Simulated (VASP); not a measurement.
# TaAu in VASP: further runs

The runs below take TaAu through relaxation of the atoms, with optB86b-vdW, PBE+D4.

Program: VASP 6.6.1. These are calculated values, not measurements. Logs are shortened: lines on timing, memory, paths and dates and some standing lists are left out, and cuts for length are marked.

## 1. The undisturbed slab

The cell holds a slab with vacuum, 6 atoms: a = 2.914 Å, b = 2.914 Å, c = 25.247 Å, α = 90.00°, β = 90.00°, γ = 90.00°.

## 2. Relaxation of the atoms, optB86b-vdW (the (0 0 1) slab of TaAu, cut from the database cell, not relaxed)

INCAR

```
SYSTEM = TaAu
AGGAC = 0.0 ; ALGO = Fast
DIPOL = 0.5 0.5 0.500 ; EDIFF = 1E-6
EDIFFG = -0.005 ; ENCUT = 520
GGA = MK ; IBRION = 2
IDIPOL = 3 ; ISIF = 2
ISMEAR = 0 ; LASPH = .TRUE.
LCHARG = .FALSE. ; LDIPOL = .TRUE.
LREAL = .FALSE. ; LUSE_VDW = .TRUE.
LWAVE = .FALSE. ; NELM = 100
NSW = 60 ; PARAM1 = 0.1234
PARAM2 = 1.0 ; PREC = Accurate
SIGMA = 0.05
```

KPOINTS

```
k-points
0
G
  9 9 1
  0 0 0
```

POSCAR

```
TaAu
1.0
    2.9136429400      0.0000000000      0.0000000000
    0.0000000000      2.9136429400      0.0000000000
    0.0000000000      0.0000000000     25.2466412000
Ta Au
3 3
Selective dynamics
Direct
    0.5000000000      0.5000000000      0.2970692196  F F F
    0.5000000000      0.5000000000      0.4594138439  F F F
    0.5000000000      0.5000000000      0.6217584682  T T T
    0.0000000000      0.0000000000      0.3782415318  F F F
    0.0000000000      0.0000000000      0.5405861561  T T T
    0.0000000000      0.0000000000      0.7029307804  T T T
```

Potentials or basis: VASP PAW PBE potentials, release 64 (Ta_pv, Au).

Command:

```bash
$ cat potpaw_PBE.64/Ta_pv/POTCAR potpaw_PBE.64/Au/POTCAR > POTCAR
$ mpirun -np 1 vasp_std > vasp.out
```

OUTCAR:

```text
SYSTEM = TaAu
   EDIFF = 1E-6
   EDIFFG = -0.005
   ENCUT = 520
   GGA = MK
   IBRION = 2
   ISIF = 2
   ISMEAR = 0
   LASPH = .TRUE.
   LREAL = .FALSE.
   NELM = 100
   NSW = 60
   PREC = Accurate

 ion  position               nearest neighbor table
   1  0.500  0.500  0.297-   4 2.91   4 2.91   4 2.91   4 2.91
   2  0.500  0.500  0.459-   4 2.91   4 2.91   4 2.91   4 2.91   5 2.91   5 2.91   5 2.91   5 2.91

   3  0.500  0.500  0.622-   5 2.91   5 2.91   5 2.91   5 2.91   6 2.91   6 2.91   6 2.91   6 2.91

   4  0.000  0.000  0.378-   2 2.91   2 2.91   2 2.91   2 2.91   1 2.91   1 2.91   1 2.91   1 2.91

   5  0.000  0.000  0.541-   3 2.91   3 2.91   3 2.91   3 2.91   2 2.91   2 2.91   2 2.91   2 2.91

   6  0.000  0.000  0.703-   3 2.91   3 2.91   3 2.91   3 2.91

  LATTYP: Found a simple tetragonal cell.
 ALAT       =     2.9136429400
 C/A-ratio  =     8.6649743019

  Lattice vectors:

 A1 = (   2.9136429400,   0.0000000000,   0.0000000000)
 A2 = (   0.0000000000,   2.9136429400,   0.0000000000)
 A3 = (   0.0000000000,   0.0000000000,  25.2466412000)

Analysis of symmetry for initial positions (statically):
=====================================================================
 Subroutine PRICEL returns:
 Original cell was already a primitive cell.

 Routine SETGRP: Setting up the symmetry group for a
 simple tetragonal supercell.

 Subroutine GETGRP returns: Found  8 space group operations
 (whereof  8 operations were pure point group operations)
 out of a pool of 16 trial point group operations.

The static configuration has the point symmetry C_4v.

Analysis of symmetry for dynamics (positions and initial velocities):
=====================================================================
 Subroutine PRICEL returns:
 Original cell was already a primitive cell.

 Routine SETGRP: Setting up the symmetry group for a
 simple tetragonal supercell.

 Subroutine GETGRP returns: Found  8 space group operations
 (whereof  8 operations were pure point group operations)
 out of a pool of 16 trial point group operations.

The dynamic configuration has the point symmetry C_4v.

Analysis of constrained symmetry for selective dynamics:
=====================================================================
 Subroutine PRICEL returns:
 Original cell was already a primitive cell.

 Routine SETGRP: Setting up the symmetry group for a
 simple tetragonal supercell.

 Subroutine GETGRP returns: Found  8 space group operations
 (whereof  8 operations were pure point group operations)
 out of a pool of 16 trial point group operations.

The constrained configuration has the point symmetry C_4v.

 Subroutine INISYM returns: Found  8 space group operations
 (whereof  8 operations are pure point group operations),
 and found     1 'primitive' translations

----------------------------------------------------------------------------------------

                                     Primitive cell

  volume of cell :     214.3267

  direct lattice vectors                    reciprocal lattice vectors
     2.913642940  0.000000000  0.000000000     0.343212954  0.000000000  0.000000000
     0.000000000  2.913642940  0.000000000     0.000000000  0.343212954  0.000000000
     0.000000000  0.000000000 25.246641200     0.000000000  0.000000000  0.039609229

  length of vectors
     2.913642940  2.913642940 25.246641200     0.343212954  0.343212954  0.039609229

  position of ions in fractional coordinates (direct lattice)
     0.500000000  0.500000000  0.297069220
     0.500000000  0.500000000  0.459413844
     0.500000000  0.500000000  0.621758468
     0.000000000  0.000000000  0.378241532
     0.000000000  0.000000000  0.540586156
     0.000000000  0.000000000  0.702930780

  ion indices of the primitive-cell ions
   primitive index   ion index
                 1           1
                 2           2
                 3           3
                 4           4
                 5           5
                 6           6

----------------------------------------------------------------------------------------

 KPOINTS: k-points

Automatic generation of k-mesh.
 Grid dimensions read from file:
 generate k-points for:    9    9    1

 Generating k-lattice:

  Cartesian coordinates                     Fractional coordinates (reciprocal lattice)
     0.038134773  0.000000000  0.000000000     0.111111111  0.000000000  0.000000000
     0.000000000  0.038134773  0.000000000     0.000000000  0.111111111  0.000000000
     0.000000000  0.000000000  0.039609229     0.000000000  0.000000000  1.000000000

  Length of vectors
     0.038134773  0.038134773  0.039609229

  Shift w.r.t. Gamma in fractional coordinates (k-lattice)
     0.000000000  0.000000000  0.000000000

 Subroutine IBZKPT returns following result:
 ===========================================

 Found     15 irreducible k-points:

 Following reciprocal coordinates:
            Coordinates               Weight
  0.000000  0.000000  0.000000      1.000000
  0.111111  0.000000  0.000000      4.000000
  0.222222  0.000000  0.000000      4.000000
  0.333333  0.000000  0.000000      4.000000
  0.444444  0.000000  0.000000      4.000000
  0.111111  0.111111  0.000000      4.000000
  0.222222  0.111111  0.000000      8.000000
  0.333333  0.111111  0.000000      8.000000
  0.444444  0.111111  0.000000      8.000000
  0.222222  0.222222  0.000000      4.000000
  0.333333  0.222222  0.000000      8.000000
  0.444444  0.222222  0.000000      8.000000
  0.333333  0.333333  0.000000      4.000000
  0.444444  0.333333  0.000000      8.000000
  0.444444  0.444444  0.000000      4.000000
   k-points           NKPTS =     15   k-points in BZ     NKDIM =     15   number of bands    NBANDS=     39
   number of dos      NEDOS =    301   number of ions     NIONS =      6
   total plane-waves  NPLWV = 110592
   dimension x,y,z NGX =    24 NGY =   24 NGZ =  192
   dimension x,y,z NGXF=    48 NGYF=   48 NGZF=  384
   ions per type =               3   3
   NGX,Y,Z   is equivalent  to a cutoff of  13.69, 13.69, 12.64 a.u.
   NGXF,Y,Z  is equivalent  to a cutoff of  27.39, 27.39, 25.29 a.u.
 SYSTEM =  TaAu
   PREC   = accura    normal or accurate (medium, high low for compatibility)
   ISTART =      0    job   : 0-new  1-cont  2-samecut
   ICHARG =      2    charge: 1-file 2-atom 10-const
   ISPIN  =      1    spin polarized calculation?
   LNONCOLLINEAR =      F non collinear calculations
   LSORBIT =      F    spin-orbit coupling
   LASPH  =      T    aspherical Exc in radial PAW
   ENCUT  =  520.0 eV  38.22 Ry    6.18 a.u.   5.42  5.42 46.94*2*pi/ulx,y,z
   NELM   =    100;   NELMIN=  2; NELMDL= -5     # of ELM steps
   EDIFF  = 0.1E-05   stopping-criterion for ELM
   LREAL  =      F    real-space projection
   EDIFFG = -.5E-02   stopping-criterion for IOM
   NSW    =     60    number of steps for IOM
   IBRION =      2    ionic relax: 0-MD 1-quasi-New 2-CG
   NFREE  =      1    steps in history (QN), initial steepest desc. (CG)
   ISIF   =      2    stress and relaxation
   ISYM   =      2    0-nonsym 1-usesym 2-fastsym
   POTIM  = 0.5000    time-step for ionic-motion
   TEBEG  =    0.0;   TEEND  =   0.0 temperature during run
   PSTRESS=    0.0 pullay stress
   NELECT =      66.0000    total number of electrons
   NUPDOWN=      -1.0000    fix difference up-down
   EMIN   =  10.00;   EMAX   =-10.00  energy-range for DOS
   EFERMI =   0.00;   METHOD = LEGACY
   ISMEAR =     0;   SIGMA  =   0.05  broadening in eV -4-tet -1-fermi 0-gaus
   EFERMI_NEDOS =   21; number of points for ismear=-14 and -15
   IALGO  =     68    algorithm
   IMIX   =      4    mixing-type and parameters
     AMIX     =   0.40;   BMIX     =  1.00
     AMIX_MAG =   1.60;   BMIX_MAG =  1.00
  volume/ion in A,a.u.               =      35.72       241.06
  Fermi-wavevector in a.u.,A,eV,Ry     =   1.105514  2.089118 16.628498  1.222160
  Thomas-Fermi vector in A             =   2.242002
   LORBIT       =      0    0 simple, 1 ext, 2 COOP (PROOUT), +10 PAW based schemes
   GGA     = MK    functional components
   LHFCALC =     F    Hartree Fock is set to
   AEXX    =    0.0000 exact exchange contribution
   IVDW_NL    =     1    kernel type
   BPARAM     = 6.3000
   IVDW    =     0    specifies the selected vdW correction
   LEPSILON=     F    determine dielectric tensor
   LRPA    =     F    only Hartree local field effects (RPA)
 conjugate gradient relaxation of ions
 non-spin polarized calculation
 RMM-DIIS sequential band-by-band and
 Gauss-broadening in eV      SIGMA  =   0.05
  energy-cutoff  :      520.00
  volume of cell :      214.33
 maximum number of plane-waves:      5861
 NGX is ok and might be reduce to    24
   NGX = 11   NGY = 11   NGZ = 93

--------------------------------------- Ionic step        1  -------------------------------------------

Total vdW correction in eV:     10.2453844

 dipolmoment           0.000000      0.000000      0.002248 electrons x Angstroem

 number of electron      66.0000004 magnetization

 Free energy of the ion-electron system (eV)
  ---------------------------------------------------
  ext. energy  EPLUGINS =         0.00000000
  ---------------------------------------------------
  free energy    TOTEN  =       -28.11756946 eV

  energy without entropy =      -28.10909832  energy(sigma->0) =      -28.11333389

------------------------ aborting loop because EDIFF is reached ----------------------------------------

  FORCE on cell =-STRESS in cart. coord.  units (eV):
  Direction    XX          YY          ZZ          XY          YZ          ZX
  --------------------------------------------------------------------------------------
  -------------------------------------------------------------------------------------
  Total       -4.9871208     -4.9871208     -1.6731099      0.0000000      0.0000000     -0.0000000
  in kB      -37.2807127    -37.2807127    -12.5071623      0.0000000      0.0000000     -0.0000000
  external PRESSURE =     -29.0228626 kB  Pullay stress =       0.0000000 kB
[... 109 lines left out ...]
  energy  without entropy=      -28.1474144437  energy(sigma->0) =      -28.15071059

Total vdW correction in eV:      9.3770354

[... ionic steps 4 to 10 ...]

--------------------------------------- Ionic step       11  -------------------------------------------

 number of electron      66.0000002 magnetization

------------------------ aborting loop because EDIFF is reached ----------------------------------------
[... 79 lines left out ...]
--------------------------------------- Ionic step       13  -------------------------------------------

 number of electron      66.0000002 magnetization

 dipolmoment           0.000000      0.000000     -0.019987 electrons x Angstroem

 Free energy of the ion-electron system (eV)
  ---------------------------------------------------
  ext. energy  EPLUGINS =         0.00000000
  ---------------------------------------------------
  free energy    TOTEN  =       -28.16030872 eV

  energy without entropy =      -28.15331500  energy(sigma->0) =      -28.15681186

 E-fermi :   1.4918     XC(G=0):  -7.3008

 val. band max:        1.4844194343   @ k =   0.3333   0.2222   0.0000
 cond. band min:       1.5388759539   @ k =   0.2222   0.2222   0.0000
 fundamental gap:      0.0544565196
 Fermi energy:         1.4918050494

 k-point     1 :       0.0000    0.0000    0.0000
  band No.  band energies     occupation
      1     -33.5602      2.00000
      2     -33.5015      2.00000
      3     -33.4875      2.00000
      4     -32.8998      2.00000
      5     -32.8998      2.00000
      6     -32.8843      2.00000
[... 619 lines left out ...]
     38       4.3288      0.00000
     39       5.4304      0.00000

------------------------ aborting loop because EDIFF is reached ----------------------------------------

 vacuum level on the upper side and lower side of the slab       (xc-potential included)        -1.014        -0.588

  FORCE on cell =-STRESS in cart. coord.  units (eV):
  Direction    XX          YY          ZZ          XY          YZ          ZX
  --------------------------------------------------------------------------------------
  -------------------------------------------------------------------------------------
  Total       -3.9920489     -3.9920489     -0.2145842      0.0000000      0.0000000      0.0000000
  in kB      -29.8421540    -29.8421540     -1.6041019      0.0000000      0.0000000      0.0000000
  external PRESSURE =     -20.4294700 kB  Pullay stress =       0.0000000 kB
[... 25 lines left out ...]
  energy  without entropy=      -28.1533150021  energy(sigma->0) =      -28.15681186

Total vdW correction in eV:      9.3500869

 reached required accuracy - stopping structural energy minimisation

 vacuum level on the upper side and lower side of the slab         5.314         5.874
```

It took 30 min on 1 thread of AMD EPYC 9R45 (Zen 5), shared host; peak memory 0.89 GiB.

Results:

```
Free energy               : -28.1603 eV
Energy gained by relaxing : 7.1 meV/atom
Ionic steps               : 13
Band gap on the k mesh    : none (metal or under the smearing width)
```

Step by step:
```
step  energy change (eV)  largest force (eV/Å)  pressure (GPa)
   1              0.0000                0.7030           -2.90
   2             -0.0322                0.3349           -2.68
   3             -0.0364                0.1547           -2.54
   4             -0.0387                0.0979           -2.47
   5             -0.0401                0.1125           -2.35
   6             -0.0408                0.0920           -2.31
   7             -0.0420                0.0644           -2.23
   8             -0.0408                0.2087           -2.01
   9             -0.0421                0.0848           -2.16
  10             -0.0426                0.0421           -2.11
  11             -0.0427                0.0412           -2.07
  12             -0.0427                0.0460           -2.05
  13             -0.0427                0.0436           -2.04
```

Final structure:
```
Ta Au
1.0
     2.91364    0.00000    0.00000
     0.00000    2.91364    0.00000
     0.00000    0.00000   25.24664
Ta Au
3 3
Direct
  0.50000 0.50000 0.29707
  0.50000 0.50000 0.45941
  0.50000 0.50000 0.62204
  0.00000 0.00000 0.37824
  0.00000 0.00000 0.54030
  0.00000 0.00000 0.69861
```

Caveat: the PAW data sets were made with another functional, which shifts forces and pressure a little. The run has no spin-orbit coupling, so splittings on Au, Ta are missing.

(Continued in part 2 of 2.)
